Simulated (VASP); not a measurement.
# CaC2 in VASP: a series of runs

Runs on CaC2. Level: PBEsol. Tasks: single point, relaxation of the atoms.

Everything below comes from runs of VASP 6.6.1. Logs are shortened: lines on timing, memory, paths and dates and some standing lists are left out, and cuts for length are marked.

## 1. The cell of the first run

The typed cell holds 6 atoms: a = 3.778 Å, b = 4.008 Å, c = 7.345 Å, α = 104.83°, β = 90.00°, γ = 118.11°.

## 2. Single point, PBEsol

The input, INCAR:

```
PREC = Accurate ; ENCUT = 520
EDIFF = 1E-6 ; ISMEAR = -1
SIGMA = 0.01 ; LREAL = False
LASPH = True ; NELM = 80
ALGO = Normal ; ISIF = 2
LWAVE = False ; LCHARG = False
GGA = PS ; NBANDS = 27
ISYM = 0
```

The input, KPOINTS:

```
Automatic mesh
0
Gamma
  4 3 2
```

The input, POSCAR:

```
CaC2
1.0
    0.0000000000     -3.7776557800      0.0000000000
   -3.5354042100      1.8888278900     -0.0015311300
    2.1349124600      0.0000000000     -7.0281280600
Ca C
2 4
Direct
    0.2006873889      0.4009365702      0.2465604898
    0.7993126111      0.5990634298      0.7534395102
    0.9195212004      0.8392509779      0.4347880316
    0.0804787996      0.1607490221      0.5652119684
    0.5482299113      0.0989328028      0.9413251600
    0.4517700887      0.9010671972      0.0586748400
```

Potentials or basis: VASP PAW PBE potentials, release 64 (Ca_sv, C).

The run is started by

```console
cat potpaw_PBE.64/Ca_sv/POTCAR potpaw_PBE.64/C/POTCAR > POTCAR
mpirun -np 1 vasp_std > vasp.out
```

OUTCAR:

```text
PREC = Accurate
   ENCUT = 520
   EDIFF = 1E-6
   ISMEAR = -1
   LREAL = False
   LASPH = True
   NELM = 80
   ISIF = 2
   GGA = PS
   ISYM = 0

 ion  position               nearest neighbor table
   1  0.201  0.401  0.247-   6 2.54   3 2.58   3 2.58
   2  0.799  0.599  0.753-   5 2.54   4 2.58   4 2.58
   3  0.920  0.839  0.435-   4 1.26   1 2.58   1 2.58
   4  0.080  0.161  0.565-   3 1.26   2 2.58   2 2.58
   5  0.548  0.099  0.941-   6 1.26   2 2.54
   6  0.452  0.901  0.059-   5 1.26   1 2.54

IMPORTANT INFORMATION: All symmetrisations will be switched off!
NOSYMM: (Re-)initialisation of all symmetry stuff for point group C_1.

----------------------------------------------------------------------------------------

                                     Primitive cell

  volume of cell :      93.8768

  direct lattice vectors                    reciprocal lattice vectors
     0.000000000 -3.777655780  0.000000000    -0.141407941 -0.264714431 -0.042955048
    -3.535404210  1.888827890 -0.001531130    -0.282815882  0.000000000 -0.085910095
     2.134912460  0.000000000 -7.028128060     0.000061614  0.000000000 -0.142266682

  length of vectors
     3.777655780  4.008335823  7.345232143     0.303174986  0.295576331  0.142266695

  position of ions in fractional coordinates (direct lattice)
     0.200687389  0.400936570  0.246560490
     0.799312611  0.599063430  0.753439510
     0.919521200  0.839250978  0.434788032
     0.080478800  0.160749022  0.565211968
     0.548229911  0.098932803  0.941325160
     0.451770089  0.901067197  0.058674840

  ion indices of the primitive-cell ions
   primitive index   ion index
                 1           1
                 2           2
                 3           3
                 4           4
                 5           5
                 6           6

----------------------------------------------------------------------------------------

 KPOINTS: Automatic mesh

Automatic generation of k-mesh.
 Grid dimensions read from file:
 generate k-points for:    4    3    2

 Generating k-lattice:

  Cartesian coordinates                     Fractional coordinates (reciprocal lattice)
    -0.035351985 -0.066178608 -0.010738762     0.250000000 -0.000000000  0.000000000
    -0.094271961  0.000000000 -0.028636698     0.000000000  0.333333333  0.000000000
     0.000030807  0.000000000 -0.071133341     0.000000000 -0.000000000  0.500000000

  Length of vectors
     0.075793746  0.098525444  0.071133348

  Shift w.r.t. Gamma in fractional coordinates (k-lattice)
     0.000000000  0.000000000  0.000000000

 -----------------------------------------------------------------------------
|                                                                             |
|           W    W    AA    RRRRR   N    N  II  N    N   GGGG   !!!           |
|           W    W   A  A   R    R  NN   N  II  NN   N  G    G  !!!           |
|           W    W  A    A  R    R  N N  N  II  N N  N  G       !!!           |
|           W WW W  AAAAAA  RRRRR   N  N N  II  N  N N  G  GGG   !            |
|           WW  WW  A    A  R   R   N   NN  II  N   NN  G    G                |
|           W    W  A    A  R    R  N    N  II  N    N   GGGG   !!!           |
|                                                                             |
|     Your reciprocal lattice and k-lattice belong to different lattice       |
|     classes:                                                                |
|                                                                             |
|        The reciprocal lattice is base-centered monoclinic,                  |
|        whereas your k-lattice is triclinic.                                 |
|                                                                             |
|     Results are often still useful ...                                      |
|                                                                             |
 -----------------------------------------------------------------------------

 WARNING: IBZKPT: internal override: KBLOWUP is changed to .FALSE.
      ... skipping the blow-up phase ...

 Subroutine IBZKPT returns following result:
 ===========================================

 Found     14 irreducible k-points:

 Following reciprocal coordinates:
            Coordinates               Weight
  0.000000  0.000000  0.000000      1.000000
  0.250000 -0.000000  0.000000      2.000000
  0.500000 -0.000000  0.000000      1.000000
  0.000000  0.333333  0.000000      2.000000
  0.250000  0.333333  0.000000      2.000000
  0.500000  0.333333  0.000000      2.000000
 -0.250000  0.333333 -0.000000      2.000000
  0.000000 -0.000000  0.500000      1.000000
  0.250000 -0.000000  0.500000      2.000000
  0.500000 -0.000000  0.500000      1.000000
  0.000000  0.333333  0.500000      2.000000
  0.250000  0.333333  0.500000      2.000000
  0.500000  0.333333  0.500000      2.000000
 -0.250000  0.333333  0.500000      2.000000
   k-points           NKPTS =     14   k-points in BZ     NKDIM =     14   number of bands    NBANDS=     27
   number of dos      NEDOS =    301   number of ions     NIONS =      6
   total plane-waves  NPLWV =  47040
   dimension x,y,z NGX =    28 NGY =   30 NGZ =   56
   dimension x,y,z NGXF=    56 NGYF=   60 NGZF=  112
   ions per type =               2   4
   NGX,Y,Z   is equivalent  to a cutoff of  12.32, 12.44, 12.67 a.u.
   NGXF,Y,Z  is equivalent  to a cutoff of  24.64, 24.89, 25.35 a.u.
 SYSTEM =  unknown system
   PREC   = accura    normal or accurate (medium, high low for compatibility)
   ISTART =      0    job   : 0-new  1-cont  2-samecut
   ICHARG =      2    charge: 1-file 2-atom 10-const
   ISPIN  =      1    spin polarized calculation?
   LNONCOLLINEAR =      F non collinear calculations
   LSORBIT =      F    spin-orbit coupling
   LASPH  =      T    aspherical Exc in radial PAW
   ENCUT  =  520.0 eV  38.22 Ry    6.18 a.u.   7.02  7.45 13.66*2*pi/ulx,y,z
   NELM   =     80;   NELMIN=  2; NELMDL= -5     # of ELM steps
   EDIFF  = 0.1E-05   stopping-criterion for ELM
   LREAL  =      F    real-space projection
   EDIFFG = 0.1E-04   stopping-criterion for IOM
   NSW    =      0    number of steps for IOM
   IBRION =     -1    ionic relax: 0-MD 1-quasi-New 2-CG
   NFREE  =      0    steps in history (QN), initial steepest desc. (CG)
   ISIF   =      2    stress and relaxation
   ISYM   =      0    0-nonsym 1-usesym 2-fastsym
   POTIM  = 0.5000    time-step for ionic-motion
   TEBEG  =    0.0;   TEEND  =   0.0 temperature during run
   PSTRESS=    0.0 pullay stress
   NELECT =      36.0000    total number of electrons
   NUPDOWN=      -1.0000    fix difference up-down
   EMIN   =  10.00;   EMAX   =-10.00  energy-range for DOS
   EFERMI =   0.00;   METHOD = LEGACY
   ISMEAR =    -1;   SIGMA  =   0.01  broadening in eV -4-tet -1-fermi 0-gaus
   EFERMI_NEDOS =   21; number of points for ismear=-14 and -15
   IALGO  =     38    algorithm
   IMIX   =      4    mixing-type and parameters
     AMIX     =   0.40;   BMIX     =  1.00
     AMIX_MAG =   1.60;   BMIX_MAG =  1.00
  volume/ion in A,a.u.               =      15.65       105.59
  Fermi-wavevector in a.u.,A,eV,Ry     =   1.189386  2.247614 19.247341  1.414640
  Thomas-Fermi vector in A             =   2.325495
   LORBIT       =      0    0 simple, 1 ext, 2 COOP (PROOUT), +10 PAW based schemes
   GGA     = PS    functional components
   LHFCALC =     F    Hartree Fock is set to
   AEXX    =    0.0000 exact exchange contribution
   IVDW    =     0    specifies the selected vdW correction
   LEPSILON=     F    determine dielectric tensor
   LRPA    =     F    only Hartree local field effects (RPA)
 non-spin polarized calculation
  energy-cutoff  :      520.00
  volume of cell :       93.88
 maximum number of plane-waves:      2539
   NGX = 15   NGY = 15   NGZ = 27

 number of electron      35.9999999 magnetization

 Free energy of the ion-electron system (eV)
  ---------------------------------------------------
  ext. energy  EPLUGINS =         0.00000000
  ---------------------------------------------------
  free energy    TOTEN  =       -42.39091919 eV

  energy without entropy =      -42.39091919  energy(sigma->0) =      -42.39091919

 E-fermi :   1.1998     XC(G=0):  -9.6738

 val. band max:        0.9182006881   @ k =   0.2500   0.3333   0.0000
 cond. band min:       3.0190099171   @ k =   0.5000  -0.0000   0.5000
 fundamental gap:      2.1008092289
 Fermi energy:         1.1997589314

 k-point     1 :       0.0000    0.0000    0.0000
  band No.  band energies     occupation
      1     -37.1214      2.00000
      2     -37.1127      2.00000
      3     -18.3935      2.00000
      4     -18.2353      2.00000
      5     -18.1774      2.00000
      6     -18.1644      2.00000
[... 19 lines left out ...]
     26       7.8933      0.00000
     27       8.0471      0.00000

 k-point     2 :       0.2500   -0.0000    0.0000
  band No.  band energies     occupation
      1     -37.1137      2.00000
      2     -37.1073      2.00000
      3     -18.3469      2.00000
      4     -18.2631      2.00000
      5     -18.2479      2.00000
      6     -18.2318      2.00000
[... 19 lines left out ...]
     26       8.1791      0.00000
     27       8.7302      0.00000

 k-point     3 :       0.5000   -0.0000    0.0000
  band No.  band energies     occupation
      1     -37.1054      2.00000
      2     -37.1025      2.00000
      3     -18.3514      2.00000
      4     -18.3311      2.00000
      5     -18.2942      2.00000
      6     -18.2430      2.00000
[... 19 lines left out ...]
     26       8.5287      0.00000
     27       8.8026      0.00000

 k-point     4 :       0.0000    0.3333    0.0000
  band No.  band energies     occupation
      1     -37.1129      2.00000
      2     -37.1084      2.00000
      3     -18.3494      2.00000
      4     -18.3057      2.00000
      5     -18.2674      2.00000
      6     -18.2112      2.00000
[... 19 lines left out ...]
     26       8.3432      0.00000
     27       8.5695      0.00000

 k-point     5 :       0.2500    0.3333    0.0000
  band No.  band energies     occupation
      1     -37.1059      2.00000
      2     -37.1049      2.00000
      3     -18.3389      2.00000
      4     -18.2821      2.00000
      5     -18.2739      2.00000
      6     -18.2598      2.00000
[... 19 lines left out ...]
     26       8.6185      0.00000
     27       8.6919      0.00000

 k-point     6 :       0.5000    0.3333    0.0000
  band No.  band energies     occupation
      1     -37.1055      2.00000
      2     -37.1024      2.00000
      3     -18.3449      2.00000
      4     -18.3162      2.00000
      5     -18.2971      2.00000
      6     -18.2407      2.00000
[... 144 lines left out ...]
      1     -37.1129      2.00000
      2     -37.1083      2.00000
      3     -18.3612      2.00000
      4     -18.2923      2.00000
      5     -18.2443      2.00000
      6     -18.2359      2.00000
[... 19 lines left out ...]
     26       8.2556      0.00000
     27       8.8754      0.00000

 k-point    12 :       0.2500    0.3333    0.5000
  band No.  band energies     occupation
      1     -37.1076      2.00000
      2     -37.1033      2.00000
      3     -18.3368      2.00000
      4     -18.3007      2.00000
      5     -18.2708      2.00000
      6     -18.2591      2.00000
[... 19 lines left out ...]
     26       8.4850      0.00000
     27       8.5950      0.00000

 k-point    13 :       0.5000    0.3333    0.5000
  band No.  band energies     occupation
      1     -37.1053      2.00000
      2     -37.1026      2.00000
      3     -18.3532      2.00000
      4     -18.3301      2.00000
      5     -18.2803      2.00000
      6     -18.2434      2.00000
[... 19 lines left out ...]
     26       8.4844      0.00000
     27       8.7864      0.00000

 k-point    14 :      -0.2500    0.3333    0.5000
  band No.  band energies     occupation
      1     -37.1107      2.00000
      2     -37.1076      2.00000
      3     -18.3316      2.00000
      4     -18.2930      2.00000
      5     -18.2529      2.00000
      6     -18.2344      2.00000
[... 19 lines left out ...]
     26       8.1600      0.00000
     27       8.4099      0.00000

------------------------ aborting loop because EDIFF is reached ----------------------------------------

  FORCE on cell =-STRESS in cart. coord.  units (eV):
  Direction    XX          YY          ZZ          XY          YZ          ZX
  --------------------------------------------------------------------------------------
  -------------------------------------------------------------------------------------
  Total        0.3952118      0.1138754      0.2433120     -0.0761645      0.0325479     -0.0139265
  in kB        6.7450036      1.9434897      4.1525600     -1.2998842      0.5554887     -0.2376814
  external PRESSURE =       4.2803511 kB  Pullay stress =       0.0000000 kB

 VOLUME and BASIS-vectors are now :
 -----------------------------------------------------------------------------
  energy-cutoff  :      520.00
  volume of cell :       93.88
      direct lattice vectors                 reciprocal lattice vectors
     0.000000000 -3.777655780  0.000000000    -0.141407941 -0.264714431 -0.042955048
    -3.535404210  1.888827890 -0.001531130    -0.282815882  0.000000000 -0.085910095
     2.134912460  0.000000000 -7.028128060     0.000061614  0.000000000 -0.142266682

 POSITION                                       TOTAL-FORCE (eV/Angst)
 -----------------------------------------------------------------------------------
     -0.89109     -0.00083     -1.73347        -0.001299     -0.000673     -0.000907
     -0.50940     -1.88800     -5.29619         0.001317      0.000671      0.000898
     -2.03886     -1.88843     -3.05703         0.086860     -0.000647      0.098467
      0.63837     -0.00039     -3.97263        -0.086851      0.000647     -0.098483
      1.65988     -1.88416     -6.61591        -0.101343     -0.001362      0.085399
     -3.06037     -0.00467     -0.41375         0.101317      0.001364     -0.085373
 -----------------------------------------------------------------------------------
    total drift:                               -0.000023      0.000010      0.000004

  FREE ENERGIE OF THE ION-ELECTRON SYSTEM (eV)
  ---------------------------------------------------
  free  energy   TOTEN  =       -42.3909191920 eV

  energy  without entropy=      -42.3909191920  energy(sigma->0) =      -42.39091919
```

It took 63 s on 1 thread of Intel Xeon 8259CL, shared host; peak memory 0.21 GiB.

Results:

- Free energy: -42.3909 eV
- Pressure: 0.4 GPa
- Largest force: 0.133 eV/Å
- Band gap on the k mesh: 2.10 eV (least direct gap 2.57 eV)

Forces on the atoms (eV/Å):
```
Ca  -0.001 -0.001 -0.001
Ca   0.001  0.001  0.001
C    0.087 -0.001  0.098
C   -0.087  0.001 -0.098
C   -0.101 -0.001  0.085
C    0.101  0.001 -0.085
```

Levels at points of the mesh, in eV from the valence-band top:
| k point | band 14 | band 15 | band 16 | band 17 | band 18 | band 19 | band 20 | band 21 | band 22 | band 23 |
| --- | --- | --- | --- | --- | --- | --- | --- | --- | --- | --- |
| (0.00, 0.00, 0.00) | -1.07 | -0.83 | -0.71 | -0.47 | -0.25 | 3.01 | 3.96 | 4.86 | 4.96 | 5.62 |
| (0.50, 0.00, 0.00) | -2.20 | -1.19 | -1.11 | -0.46 | -0.26 | 3.11 | 3.63 | 4.88 | 5.95 | 7.30 |
| (0.00, 0.00, 0.50) | -1.40 | -0.85 | -0.56 | -0.22 | -0.21 | 3.56 | 3.92 | 4.76 | 4.80 | 5.51 |
| (0.50, 0.00, 0.50) | -1.70 | -1.16 | -0.95 | -0.61 | -0.47 | 2.10 | 4.31 | 5.74 | 6.48 | 6.54 |

Caveat: the k points lie up to 0.57 Å⁻¹ apart; the PAW data sets were made with another functional, which shifts forces and pressure a little; an odd mesh through Γ misses points on the zone boundary, where band edges can lie.

(Part 1 of 2 ends here.)
